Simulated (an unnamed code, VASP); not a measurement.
## AlNi3: VASP beside the unnamed code

Wanted: the spread between two codes on one cell, functional and k mesh. The cell is taken from a series of runs on this material, whose earlier steps may have relaxed, scaled, displaced or heated it; both programs get it as it stands. Other levels of theory on this material are compared in a session of their own.

Program: the unnamed code. Level of theory: plane waves, with VASP 6.6.1 beside it; LDA and r2SCAN. Results are calculated unless marked as measured.

### 1. Starting point

It takes space group Pm-3m (No. 221, cubic). The conventional cell has a = 3.523 Å, b = 3.523 Å, c = 3.523 Å, α = 90.00°, β = 90.00°, γ = 90.00°. Ni has 8 Ni at 2.49 Å and 4 Al at 2.49 Å nearest. Nearest to Al lie 12 Ni at 2.49 Å. Farther neighbours are not listed.

### 2. The unnamed code: single point, LDA

The unnamed code runs on its default PAW (the set named soft_2) files.

A single point takes one fixed geometry, so differences don't come from the geometry; what else differs is listed under the comparison.

The input, input.yaml:

```yaml
crystal:
  lattice:
    - [3.5230547267, 0.0, 0.0]
    - [0.0, 3.5230547267, 0.0]
    - [0.0, 0.0, 3.5230547267]
  atoms:
    - { symbol: Ni, position: [0.5, 0.5, 0.0], spin: 1.0 }
    - { symbol: Ni, position: [0.5, 0.0, 0.5], spin: 1.0 }
    - { symbol: Ni, position: [0.0, 0.5, 0.5], spin: 1.0 }
    - { symbol: Al, position: [0.0, 0.0, 0.0] }
magnetization:
  spin_polarized: true
kpoints:
  mp_grid: { grid: [8, 8, 8] }
scf:
  occupations: { method: fermi_dirac, width: 0.05 }
hamiltonian:
  xc: lda
  pseudopotentials: { kind: paw }
output:
  optics:
    e_range: [0, 20]
    de: 0.05
    sigma: 0.15
    drude_damping: 0.03
    nscf_kmesh: { grid: [10, 10, 10] }
    bands: { spectra_wanted_up_to: 20 }
```

Launch:

```
> dft run input.yaml --threads 4 --pin off --max-ram 8192MiB --backend cpu --events-out ev --progress --plain --runs-dir out
```

Numbers of over 12 decimals in the logs are rounded to 6 here.

Log:

```text
Engine: dft, x86_64-unknown-linux-gnu
Pseudopotentials: kind: paw
Pseudopotential: Ni, paw, valence charge 18, recommended cutoff 420 eV (normal), Ni.paw
Pseudopotential: Al, paw, valence charge 3, recommended cutoff 420 eV (normal), Al.paw
Functional definition: SPW92
  exchange = slater_x
  correlation = pw_c
Crystal: 4 atoms, lattice volume = 43.728 Å³
Basis set: ecut = 420 eV, 847 PW (Γ)
Bands: 36, of which v1, the nominal top of the filled ones, is band 29 counted from 1 (28 counted from 0)
Symmetry: 48 space group operations
Space group: Pm-3m (ITA 221), of the structure as read, at distance tolerance 3.5e-5 Å
Magnetic group: BNS 221.92 (UNI 1594), of the structure as read, at distance tolerance 3.5e-5 Å
k-points: 35 of 512
Non-local potential: Ni, projectors of the file, l = 0: 3, l = 1: 2, l = 2: 3, l = 3: 1
Non-local potential: Al, projectors of the file, l = 0: 2, l = 1: 2, l = 2: 1
PAW form: soft (Blöchl's): semilocal exchange-correlation on the pseudo side does not see the compensation charge
PAW frozen core: Ni, regenerated for the run's functional, and the local potential with it (the file was generated under x = pbe(κ = 0.804, μ = 0.219515), c = pbe(β = 0.066725))
PAW frozen core: Al, regenerated for the run's functional, and the local potential with it (the file was generated under x = pbe(κ = 0.804, μ = 0.219515), c = pbe(β = 0.066725))
PAW one-centre angular grid: Ni, 590 points (default); XC on 64 Gauss nodes
PAW one-centre angular grid: Al, 110 points (default); XC on 64 Gauss nodes
Initial density: superposition of atomic densities (chi_scale 0.1, normalization cell)
Starting moments: Σ|m| = 3 μB on 3 of 4 sites
Initial wavefunctions: pseudopotential atomic-orbital guess
Functional: x = slater, c = lda
SCF iter   1: F=—  HF=-17832.485412 eV  |F-HF|=—  |Δ(HF+E_count)|=         —  Δρ=1.31e-1 (↑1.31e-1 ↓4.37e-2)  dr2=3.14e0  dr2_m=2.51e0  M=0.834 μB ∫|m|=1.039 μB  β_m=0.30  ethr=3.10e-3  ⟨swp⟩=5.6  Hψ=8965  notcnv=0  defer=12
Mixer restart at iter 1: flushing history
preconditioner: auto → Kerker (q_TF=auto, 2.852 Å⁻¹)  [metal: Δε(μ)=0.021 eV  Ē_g=7.956 eV  σ=0.050 eV  W_gap=0.10  n_scr=18 (ndim 8)  ℏωp=32.3 eV  f_vac=0.000  D(μ)=3.27/eV (n_scr^D=32)]
spin=Collinear: Kerker preconditioning applied to the charge; magnetization (m = ρ↑ − ρ↓) channel mixes plain (no charge-response kernel on spin).
SCF iter   2: F=—  HF=-17831.325058 eV  |F-HF|=—  |Δ(HF+E_count)|=    1.16e0  Δρ=6.69e-2 (↑4.13e-2 ↓6.69e-2)  dr2=4.04e-1  dr2_m=1.09e0  M=0.927 μB ∫|m|=1.085 μB  β_m=0.37  ethr=3.10e-3  ⟨swp⟩=2.0  Hψ=4426  notcnv=0  defer=107
SCF iter   3: F=—  HF=-17832.940958 eV  |F-HF|=—  |Δ(HF+E_count)|=    1.62e0  Δρ=5.11e-2 (↑2.62e-2 ↓5.11e-2)  dr2=4.19e-1  dr2_m=5.62e-1  M=0.834 μB ∫|m|=0.994 μB  β_m=0.44  ethr=7.08e-4  ⟨swp⟩=2.2  Hψ=4072  notcnv=0  defer=109
SCF iter   4: F=—  HF=-17834.613745 eV  |F-HF|=—  |Δ(HF+E_count)|=    1.67e0  Δρ=3.42e-2 (↑6.82e-3 ↓3.42e-2)  dr2=5.04e-1  dr2_m=1.31e-1  M=0.659 μB ∫|m|=0.786 μB  β_m=0.73  ethr=7.08e-4  ⟨swp⟩=2.9  Hψ=4241  notcnv=0  defer=111
SCF iter   5: F=—  HF=-17834.763979 eV  |F-HF|=—  |Δ(HF+E_count)|=   1.50e-1  Δρ=1.71e-2 (↑1.27e-2 ↓1.71e-2)  dr2=1.92e-1  dr2_m=2.66e-3  M=0.416 μB ∫|m|=0.493 μB  β_m=0.87  ethr=7.08e-4  ⟨swp⟩=3.0  Hψ=4920  notcnv=0  defer=113
SCF iter   6: F=—  HF=-17834.858928 eV  |F-HF|=—  |Δ(HF+E_count)|=   9.49e-2  Δρ=4.17e-3 (↑4.17e-3 ↓3.52e-3)  dr2=1.25e-2  dr2_m=7.38e-5  M=0.487 μB ∫|m|=0.576 μB  β_m=0.93  ethr=3.37e-4  ⟨swp⟩=2.2  Hψ=4144  notcnv=0  defer=120
SCF iter   7: F=—  HF=-17834.865116 eV  |F-HF|=—  |Δ(HF+E_count)|=   6.19e-3  Δρ=1.56e-3 (↑1.56e-3 ↓9.43e-4)  dr2=1.56e-3  dr2_m=4.28e-5  M=0.495 μB ∫|m|=0.582 μB  β_m=0.95  ethr=2.19e-5  ⟨swp⟩=2.0  Hψ=3950  notcnv=0  defer=120
SCF iter   8: F=—  HF=-17834.865382 eV  |F-HF|=—  |Δ(HF+E_count)|=   2.66e-4  Δρ=5.92e-4 (↑5.92e-4 ↓2.93e-4)  dr2=2.32e-4  dr2_m=9.88e-6  M=0.494 μB ∫|m|=0.580 μB  β_m=0.97  ethr=2.73e-6  ⟨swp⟩=2.1  Hψ=3375  notcnv=0  defer=120
SCF iter   9: F=—  HF=-17834.865388 eV  |F-HF|=—  |Δ(HF+E_count)|=   5.87e-6  Δρ=2.36e-4 (↑2.36e-4 ↓8.45e-5)  dr2=3.05e-5  dr2_m=2.55e-6  M=0.492 μB ∫|m|=0.578 μB  β_m=0.99  ethr=4.08e-7  ⟨swp⟩=2.1  Hψ=3142  notcnv=0  defer=120
SCF iter  10: F=—  HF=-17834.865385 eV  |F-HF|=—  |Δ(HF+E_count)|=   3.06e-6  Δρ=3.66e-5 (↑3.66e-5 ↓1.52e-5)  dr2=2.14e-7  dr2_m=2.51e-7  M=0.491 μB ∫|m|=0.576 μB  β_m=0.99  ethr=5.35e-8  ⟨swp⟩=2.1  Hψ=3370  notcnv=0  defer=120
SCF iter  11: F=—  HF=-17834.865385 eV  |F-HF|=—  |Δ(HF+E_count)|=   5.94e-8  Δρ=2.31e-5 (↑2.25e-5 ↓2.31e-5)  dr2=6.15e-7  dr2_m=3.97e-10  M=0.490 μB ∫|m|=0.575 μB  β_m=0.99  ethr=3.75e-10  ⟨swp⟩=2.0  Hψ=4144  notcnv=0  defer=120
SCF iter  12: F=—  HF=-17834.865385 eV  |F-HF|=—  |Δ(HF+E_count)|=   3.39e-8  Δρ=3.83e-6 (↑3.83e-6 ↓1.18e-6)  dr2=6.79e-9  dr2_m=9.29e-10  M=0.490 μB ∫|m|=0.575 μB  β_m=1.00  ethr=3.75e-10  ⟨swp⟩=2.1  Hψ=3730  notcnv=0  defer=120
SCF iter  13: F=—  HF=-17834.865385 eV  |F-HF|=—  |Δ(HF+E_count)|=  6.62e-10  Δρ=4.75e-7 (↑3.94e-7 ↓4.75e-7)  dr2=2.00e-10  dr2_m=7.60e-13  M=0.490 μB ∫|m|=0.575 μB  β_m=0.94  ethr=1.19e-11  ⟨swp⟩=1.6  Hψ=3088  notcnv=0  defer=120
SCF iter  14: F=—  HF=-17834.865385 eV  |F-HF|=—  |Δ(HF+E_count)|=  2.55e-11  Δρ=1.09e-7 (↑1.09e-7 ↓6.46e-8)  dr2=8.22e-12  dr2_m=2.77e-13  M=0.490 μB ∫|m|=0.575 μB  β_m=0.92  ethr=1.00e-12  ⟨swp⟩=2.3  Hψ=3832  notcnv=0  defer=120
SCF iter  15: F=-17834.865385 eV  HF=-17834.865385 eV  |F-HF|=0.00e0  |Δ(HF+E_count)|=    0.00e0  Δρ=3.68e-8 (↑3.53e-8 ↓3.68e-8)  dr2=1.57e-12  dr2_m=4.68e-16  M=0.490 μB ∫|m|=0.575 μB  ethr=1.00e-12  ⟨swp⟩=7.1  Hψ=8322  notcnv=0
SCF 1 converged in 15 iterations: F = -17834.865385 eV  dr2 = 1.57e-12
  greatest PAW one-centre occupation: 1.002 electrons in one spin orbital (limit 2), on the Ni atom at site 2 (counted from 0), in its partial waves of l = 1
NSCF: frozen V_eff on 56 k-points
output.optics: what the bands over the 59 summed would add to eps1, eps2 and the energy-loss function is held between a lower and an upper bound (8 Lanczos steps). eps1, eps2 and their loss function (loss_summed_bands) are given on every row as the summed bands alone make them. Along an axis, on a row where the two bounds hold the loss function to about 1 % of the greater of itself and 0.5 % of |1/eps|, its cell (loss_completed) is given, with the completed eps1 and eps2 that it is formed of (a cell that is left empty reads nan in the table and null in the record). The two bounds hold it so along every axis on all 400 rows up to 20.000 eV. [rest of the remark cut]
SCF converged after 15 iterations
Magnetization: 0.4904 μB (28.7452 up, 28.2548 down)
Absolute magnetization: 0.5758 μB (∫|ρ↑−ρ↓|, with the PAW one-centre terms)
Spin contamination: 0.0051 ħ² per cell (⟨S²⟩ above its minimum at these occupations)
Per-site moments (μB) at R_I (Å): [(0.176434, 1.027610), (0.176434, 1.027610), (0.176434, 1.027610), (-0.0091751, 1.027610)]
Free energy (F): -17834.865385 eV
Harris-Foulkes:  -17834.865385 eV  (|F-HF|=0.00e0)
Internal energy: -17834.829027 eV  (E = F + TS)
E sigma→0 (E₀):  -17834.847206 eV
Entropy (-TS):   -0.036358 eV (-9.089 meV/atom)
Fermi energy:    16.050710 eV
--- Per-component energies (eV) ---
  E_band       = -910.826568
  E_kinetic    = 881.665069
  E_local      = -11878.277812  (includes V_loc(G=0)·N_el)
  E_nonlocal   = 1927.047292
  E_hartree    = 5052.827555
  E_xc         = -296.624113
  E_vxc        = -362.370553  (∫ρ·V_xc dr)
  E_paw        = -5134.647004  (= ΣΔE_a)
  E_vpaw       = -1584.546949  (= ΣTr[D̂ρ^β])
  E_aug_tail   = 0.001451  (compensation charges beyond the density's cutoff)
  E_ewald      = -8388.179542
  E_core_change = 1.358078  (= ΣΔE_core)
  E_smearing   = -0.036358  (= −TS)
  E_closure    = -0.000000  (closes the sum)
  Σ components = -17834.865385   (vs F -17834.865385, Δ=0.00e0)
--- Band table (eV; the first three rows and the last of 70) ---
  k-point 0 ↑: bands = [... 25 lower, 16.1004, 16.1004, 16.1004, 16.9192, 16.9192, 16.9192, 22.8103, 22.8103, ... 3 higher]
  k-point 1 ↑: bands = [... 25 lower, 15.6914, 15.8064, 16.1005, 16.2276, 17.5778, 17.5778, 22.7944, 23.2275, ... 3 higher]
  k-point 2 ↑: bands = [... 25 lower, 15.4266, 15.5100, 15.6370, 16.1010, 18.7352, 18.7352, 22.7491, 23.4703, ... 3 higher]
  k-point 34 ↓: bands = [... 25 lower, 15.1471, 15.1471, 15.8189, 16.1226, 16.1226, 16.1226, 19.7558, 20.3577, ... 3 higher]
```

Run time: 95 s. Hardware: 4 threads of Intel Xeon at 2.50GHz (Skylake/Cascade Lake), shared host; peak memory 1.6 GiB.

In the SCF lines HF is the Harris–Foulkes energy and dr2 the Hartree energy of the density residual, in eV; the loop may stop once dr2 is under the threshold and the program's other checks hold. Hψ counts applications of the Hamiltonian.

### 3. VASP: single point, LDA

The same cell, functional (in two slightly different forms), mesh and smearing now go to VASP, with its own data sets.

Lines of VASP's logs that name or quote its potential files are left out.

The input, INCAR:

```
SYSTEM = AlNi3
PREC = Accurate
ENCUT = 520
EDIFF = 1E-06
NELM = 200
ISMEAR = -1
SIGMA = 0.05
LREAL = .FALSE.
ALGO = Normal
GGA = PW92
NBANDS = 25
ISPIN = 2
MAGMOM = 0.18 0.18 0.18 -0.01
LASPH = .TRUE.
LMAXMIX = 4
LORBIT = 11
LWAVE = .FALSE.
LCHARG = .FALSE.
ISIF = 2
GGA_COMPAT = .FALSE.
KPAR = 2
```

The input, POSCAR:

```
AlNi3
1.0
    3.5230547267      0.0000000000      0.0000000000
    0.0000000000      3.5230547267      0.0000000000
    0.0000000000      0.0000000000      3.5230547267
Ni Al
3 1
Direct
    0.5000000000      0.5000000000      0.0000000000
    0.5000000000      0.0000000000      0.5000000000
    0.0000000000      0.5000000000      0.5000000000
    0.0000000000      0.0000000000      0.0000000000
```

The input, KPOINTS:

```
Automatic mesh
0
Gamma
8 8 8
0 0 0
```

PAW data sets: Ni and Al (LDA family, release 64).

Launch:

```
> mpirun -np 2 vasp_std
```

Log:

```text
[banner, memory and clock lines left out]
running    2 mpi-ranks, on    1 nodes
 distrk:  each k-point on    1 cores,    2 groups
 distr:  one band on    1 cores,    1 groups

 POSCAR found type information on POSCAR NiAl
 POSCAR found :  2 types and       4 ions
|                                                                             |
|               ----> ADVICE to this user running VASP <----                  |
|                                                                             |
|     You enforced a specific xc type in the INCAR file but a different       |
|     [... a line on the potential file left out ...]
|     I HOPE YOU KNOW WHAT YOU ARE DOING!                                     |
|                                                                             |

 LDA part: xc-table for (Slater(with rela. corr.)+PW92), standard interpolation
 POSCAR, INCAR and KPOINTS ok, starting setup
 FFT: planning ... GRIDC
 FFT: planning ... GRID_SOFT
 FFT: planning ... GRID
 WAVECAR not read
 entering main loop
       N       E                     dE             d eps       ncg     rms          rms(c)
DAV:   1     0.185938319829E+03    0.18594E+03   -0.14117E+04  3564   0.170E+03
DAV:   2    -0.204544308672E+02   -0.20639E+03   -0.19370E+03  3500   0.314E+02
DAV:   3    -0.300097066483E+02   -0.95553E+01   -0.90969E+01  4143   0.915E+01
DAV:   4    -0.301563844634E+02   -0.14668E+00   -0.14652E+00  4152   0.103E+01
DAV:   5    -0.301612483713E+02   -0.48639E-02   -0.48637E-02  4405   0.169E+00    0.200E+01
DAV:   7    -0.258698720119E+02    0.51001E+01   -0.14439E+01  4098   0.635E+01    0.248E+00
DAV:   8    -0.258168169409E+02    0.53055E-01   -0.28338E-01  3748   0.359E+00    0.131E+00
DAV:   9    -0.257913552014E+02    0.25462E-01   -0.21990E-02  4931   0.202E+00    0.225E-01
DAV:  10    -0.257908458848E+02    0.50932E-03   -0.13884E-03  3753   0.345E-01    0.128E-01
DAV:  11    -0.257907038702E+02    0.14201E-03   -0.18420E-04  4694   0.152E-01    0.114E-01
DAV:  12    -0.257907447701E+02   -0.40900E-04   -0.30187E-05  4781   0.702E-02    0.995E-02
DAV:  13    -0.257909279144E+02   -0.18314E-03   -0.10626E-04  4095   0.188E-01    0.123E-01
DAV:  14    -0.257906475461E+02    0.28037E-03   -0.30280E-04  4039   0.338E-01    0.102E-01
DAV:  15    -0.257904962310E+02    0.15132E-03   -0.23859E-04  4156   0.254E-01    0.650E-02
DAV:  16    -0.257904285695E+02    0.67661E-04   -0.21691E-04  4155   0.243E-01    0.219E-02
DAV:  17    -0.257904305278E+02   -0.19583E-05   -0.40764E-05  4559   0.738E-02    0.120E-02
DAV:  18    -0.257904334793E+02   -0.29514E-05   -0.31676E-05  4094   0.102E-01    0.120E-02
DAV:  19    -0.257904303059E+02    0.31734E-05   -0.15196E-05  3996   0.789E-02    0.256E-03
DAV:  20    -0.257904304016E+02   -0.95728E-07   -0.52425E-07  1780   0.146E-02
   1 F= -.25790430E+02 E0= -.25768581E+02  d E =-.436996E-01  mag=    -0.0001
```

OUTCAR, selected parts (step 3):

```text
ion  position               nearest neighbor table
   1  0.500  0.500  0.000-   2 2.49   3 2.49   4 2.49   2 2.49   3 2.49   2 2.49   4 2.49   2 2.49
                             3 2.49   4 2.49   3 2.49   4 2.49
   2  0.500  0.000  0.500-   1 2.49   3 2.49   4 2.49   1 2.49   4 2.49   1 2.49   3 2.49   1 2.49
                             3 2.49   4 2.49   4 2.49   3 2.49
   3  0.000  0.500  0.500-   1 2.49   2 2.49   4 2.49   1 2.49   4 2.49   2 2.49   4 2.49   4 2.49
                             1 2.49   2 2.49   1 2.49   2 2.49
   4  0.000  0.000  0.000-   1 2.49   2 2.49   3 2.49   2 2.49   3 2.49   1 2.49   3 2.49   3 2.49
                             1 2.49   2 2.49   2 2.49   1 2.49

  LATTYP: Found a simple cubic cell.
 ALAT       =     3.5230547267

 Subroutine GETGRP returns: Found 48 space group operations
 (whereof 48 operations were pure point group operations)

The static configuration has the point symmetry O_h .

 Found     35 irreducible k-points:

   k-points           NKPTS =     35   k-points in BZ     NKDIM =     35   number of bands    NBANDS=     25

   dimension x,y,z NGX =    28 NGY =   28 NGZ =   28
   dimension x,y,z NGXF=    56 NGYF=   56 NGZF=   56

   ENCUT  =  520.0 eV  38.22 Ry    6.18 a.u.   6.55  6.55  6.55*2*pi/ulx,y,z

   NELECT =      33.0000    total number of electrons

 k-points in reciprocal lattice and weights: Automatic mesh
   0.00000000  0.00000000  0.00000000       0.002
   0.12500000  0.00000000  0.00000000       0.012
   0.25000000  0.00000000  0.00000000       0.012
   0.37500000  0.00000000  0.00000000       0.012
   0.50000000  0.00000000  0.00000000       0.006
   0.12500000  0.12500000  0.00000000       0.023
   0.25000000  0.12500000  0.00000000       0.047
   0.37500000  0.12500000  0.00000000       0.047
   0.50000000  0.12500000  0.00000000       0.023
[...]
0.50000000  0.50000000  0.37500000       0.012
   0.50000000  0.50000000  0.50000000       0.002

 average (electrostatic) potential at core
       1 -81.2638       2 -81.2638       3 -81.2638       4 -67.9957

 E-fermi :   9.6036

 spin component 1
 k-point     1 :       0.0000    0.0000    0.0000
  band No.  band energies     occupation
    ...
      9       8.3237      1.00000
     10       8.3237      1.00000
     11       9.1844      0.99977
     12       9.1844      0.99977
     13       9.5305      0.81186
     14       9.7789      0.02918
     15       9.7789      0.02918
     16       9.7789      0.02918
     17      10.5323      0.00000
     18      10.5323      0.00000
    ...

 k-point     2 :       0.1250    0.0000    0.0000
  band No.  band energies     occupation
    ...
     11       9.0603      0.99998
     12       9.1861      0.99976
     13       9.3603      0.99235
     14       9.3603      0.99235
     15       9.4569      0.94953
     16       9.7790      0.02907
     17       9.8495      0.00726
     18      11.2013      0.00000
     19      11.2013      0.00000
     20      16.4431      0.00000
    ...

 k-point     3 :       0.2500    0.0000    0.0000
  band No.  band energies     occupation
    ...
     12       8.9160      1.00000
     13       8.9160      1.00000
     14       9.0602      0.99998
     15       9.1486      0.99989
     16       9.2823      0.99838
     17       9.7795      0.02884
     18      12.3585      0.00000
     19      12.3585      0.00000
     20      16.3898      0.00000
     21      17.1054      0.00000
    ...

 k-point     4 :       0.3750    0.0000    0.0000
  band No.  band energies     occupation
    ...
     12       8.6299      1.00000
     13       8.6299      1.00000
     14       8.6967      1.00000
     15       8.8784      1.00000
     16       9.2459      0.99922
     17       9.7799      0.02859
     18      13.7523      0.00000
     19      13.7523      0.00000
     20      16.3222      0.00000
     21      17.1503      0.00000
    ...

 k-point     5 :       0.5000    0.0000    0.0000
  band No.  band energies     occupation
    ...
     12       8.5263      1.00000
     13       8.5263      1.00000
     14       8.5346      1.00000
     15       8.6910      1.00000
     16       9.2478      0.99919
     17       9.7801      0.02850
     18      15.3431      0.00000
     19      15.3431      0.00000
     20      15.3635      0.00000
     21      15.3635      0.00000
    ...

 k-point     6 :       0.1250    0.1250    0.0000
  band No.  band energies     occupation
    ...
     11       8.8067      1.00000
     12       9.0768      0.99997
     13       9.1330      0.99992
     14       9.1950      0.99972
     15       9.3931      0.98538
     16       9.6897      0.15170
     17      10.1969      0.00001
     18      10.7845      0.00000
     19      11.6671      0.00000
     20      16.6176      0.00000
    ...

  Total       -2.0183730     -2.0183730     -2.0183730     -0.0000000      0.0000000     -0.0000000
  in kB      -73.9526689    -73.9526689    -73.9526689     -0.0000000      0.0000000     -0.0000000
  external PRESSURE =     -73.9526689 kB  Pullay stress =       0.0000000 kB

  energy-cutoff  :      520.00
  volume of cell :       43.73
      direct lattice vectors                 reciprocal lattice vectors
     3.523054727  0.000000000  0.000000000     0.283844583  0.000000000  0.000000000
     0.000000000  3.523054727  0.000000000     0.000000000  0.283844583  0.000000000
     0.000000000  0.000000000  3.523054727     0.000000000  0.000000000  0.283844583

 POSITION                                       TOTAL-FORCE (eV/Angst)
 -----------------------------------------------------------------------------------
      1.76153      1.76153      0.00000         0.000000      0.000000      0.000000
      1.76153      0.00000      1.76153         0.000000      0.000000      0.000000
      0.00000      1.76153      1.76153         0.000000      0.000000      0.000000
      0.00000      0.00000      0.00000         0.000000      0.000000      0.000000
 -----------------------------------------------------------------------------------
    total drift:                                0.000000      0.000000      0.000000

  FREE ENERGIE OF THE ION-ELECTRON SYSTEM (eV)
  ---------------------------------------------------
  free  energy   TOTEN  =       -25.7904304016 eV

  energy  without entropy=      -25.7467308506  energy(sigma->0) =      -25.76858063

 total charge
# of ion       s       p       d       tot
------------------------------------------
    1        0.510   0.541   8.416   9.467
    2        0.510   0.541   8.416   9.467
    3        0.510   0.541   8.416   9.467
    4        0.415   0.407   0.000   0.822
--------------------------------------------------
tot          1.945   2.030  25.248  29.223

 magnetization (x)
# of ion       s       p       d       tot
------------------------------------------
    1       -0.000  -0.000   0.000   0.000
    2       -0.000  -0.000   0.000   0.000
    3       -0.000  -0.000   0.000   0.000
    4       -0.000  -0.000   0.000  -0.000
--------------------------------------------------
tot         -0.000  -0.000   0.001   0.001

[... 6 further parts left out ...]
```

The run ends at a pressure of -7.40 GPa.

[end of part 1 of 2]

[Lines on the potential files, build, host, timing and source positions are cut from VASP's logs without a mark.]

[Logs are printed without paths, hosts, clocks, repeated set-up lines and the standing remarks that a program may print on its own settings, such as how far it seeks lower states.]

[Hosts, paths, dates, database ids (printed as entryN), source tags and the programs' standing remarks are cut or masked in the printed files.]

[VASP runs that did not converge can be left out without a line of their own.]
